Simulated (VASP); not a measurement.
HfIr3, 4 atoms in the cell. Symmetry: Pm-3m, No. 221, cubic system. The conventional cell has a = 3.926 Å, b = 3.926 Å, c = 3.926 Å, α = 90.00°, β = 90.00°, γ = 90.00°. Around Hf (site symmetry m-3m) lie 12 Ir at 2.78 Å. Ir (site symmetry 4/mmm) has 4 Hf at 2.78 Å and 8 Ir at 2.78 Å as nearest neighbours. 

* Program: VASP 6.6.1
* Task: single point
* Functional: revPBE
* Potentials or basis: VASP PAW PBE potentials, release 64 (Hf_pv, Ir)
* Cutoff: 520 eV
* k mesh: 6 × 6 × 6
* Occupations: methfessel-paxton, width 0.1 eV
* Spin: no spin polarisation
* Dipole correction: no
* Further INCAR settings: ALGO = Normal; EDIFF = 1e-07; NBANDS = 26

Potentials or basis: VASP PAW PBE potentials, release 64 (Hf_pv, Ir).

Launch:

```sh
$ cat potpaw_PBE.64/Hf_pv/POTCAR potpaw_PBE.64/Ir/POTCAR > POTCAR
$ mpirun -np 1 vasp_std > vasp.out
```

Hardware: 1 thread of Intel(R) Xeon(R) 6975P-C (Granite Rapids), on a shared host.

Task: Estimate the wall time of this run.

Result: Wall time 16 s on 1 thread of Intel(R) Xeon(R) 6975P-C (Granite Rapids), on a shared host, peak memory 0.18 GiB. Counts: scf iterations 15, k points 20.
